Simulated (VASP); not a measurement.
**MoPd under changes of volume**

One of the cells (14.476 Å³/atom); the others are scaled copies at fixed shape and fractional positions:

```
Pd Mo
1.0
     2.72964    0.00000    0.00000
    -1.36482    2.36394    0.00000
     0.00000    0.00000    4.48682
Pd Mo
1 1
Direct
  0.33333 0.66667 0.00000
  0.66667 0.33333 0.50000
```

The cell comes from a database or a generator and needn't be the stable form of this composition.

- Program: VASP 6.6.1
- Functional: LDA
- Potentials or basis: VASP PAW LDA potentials, release 64 (Pd, Mo_sv)
- Cutoff: 520 eV
- k mesh: 10 × 10 × 6
- Occupations: fermi-dirac, width 0.05 eV
- Spin: no spin polarisation

```csv
volume (Å³/atom),energy over the lowest point (meV/atom),pressure (GPa)
13.897,?,?
14.187,5.21,5.7
14.476,0.00,-0.1
14.766,4.57,-5.2
15.055,17.86,-9.7
```

Q: What does the run at 13.897 Å³/atom give?

A: Energy over the lowest point 21.38 meV/atom; pressure 12.1 GPa.

Worked out: A Birch-Murnaghan fit of order 2 (a polynomial in V^(-2/3)) to the other rows has its minimum at 14.48 Å³/atom with B0 = V·E''(V) = 269 GPa at fixed shape and positions, which overstates the stiffness. It gives 21.18 meV/atom at 13.897 Å³/atom, against the run's 21.38, and -dE/dV = 12.0 GPa, against 12.1.

Energies are extrapolated to zero smearing.

Run times: 5 timed runs behind this (LDA equation of state; inputs of 2 atoms) took 18 to 27 s of wall time each (median 19 s), on one MPI rank of AMD EPYC 7R13 (Zen 3). Launch command: `mpirun -np 1 vasp_std > vasp.out`. The hosts were shared with other jobs, which can slow a run.
